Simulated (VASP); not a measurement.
## LaRu2 under changes of volume

One of the cells (19.478 Å³/atom); the others are scaled copies at fixed shape and fractional positions:

```xyz
6
Lattice="0.0000 3.8805 3.8805 3.8805 0.0000 3.8805 3.8805 3.8805 0.0000" Properties=species:S:1:pos:R:3 pbc="T T T"
La    5.8208    5.8208    5.8208
La    3.8805    3.8805    3.8805
Ru    2.9104    0.9701    2.9104
Ru    2.9104    2.9104    0.9701
Ru    0.9701    2.9104    2.9104
Ru    0.9701    0.9701    0.9701
```

| Quantity | Value |
| --- | --- |
| Program | VASP 6.6.1 |
| Functional | PBE |
| Potentials or basis | VASP PAW PBE potentials, release 64 (La, Ru_pv) |
| Cutoff | 520 eV |
| k mesh | 6 × 6 × 6 |
| Occupations | fermi-dirac, width 0.05 eV |
| Spin | no spin polarisation |

| volume (Å³/atom) | energy over the lowest point (meV/atom) | pressure (GPa) |
| --- | --- | --- |
| 17.951 | ? | ? |
| 18.333 | 12.60 | 6.6 |
| 18.714 | 0.95 | 3.2 |
| 19.478 | 0.00 | -2.6 |
| 19.860 | 9.21 | -5.1 |
| 20.242 | 23.99 | -7.3 |

**Question.** What does the run at 17.951 Å³/atom give?

**Answer.** Energy over the lowest point 32.82 meV/atom; pressure 10.4 GPa.

Worked out: A Birch-Murnaghan fit of order 3 (a polynomial in V^(-2/3)) to the other rows has its minimum at 19.12 Å³/atom with B0 = V·E''(V) = 145 GPa and B' = 4.5. It gives 32.92 meV/atom at 17.951 Å³/atom, against the run's 32.82, and -dE/dV = 10.5 GPa, against 10.4.

Energies are extrapolated to zero smearing.

Run times: 6 timed runs behind this (PBE equation of state; inputs of 6 atoms) needed 1.9 to 2.1 min of wall time each (median 1.9 min), on one MPI rank of Intel Xeon Platinum 8488C (Sapphire Rapids). Launch command: `mpirun -np 1 vasp_std > vasp.out`. The hosts were shared with other jobs.
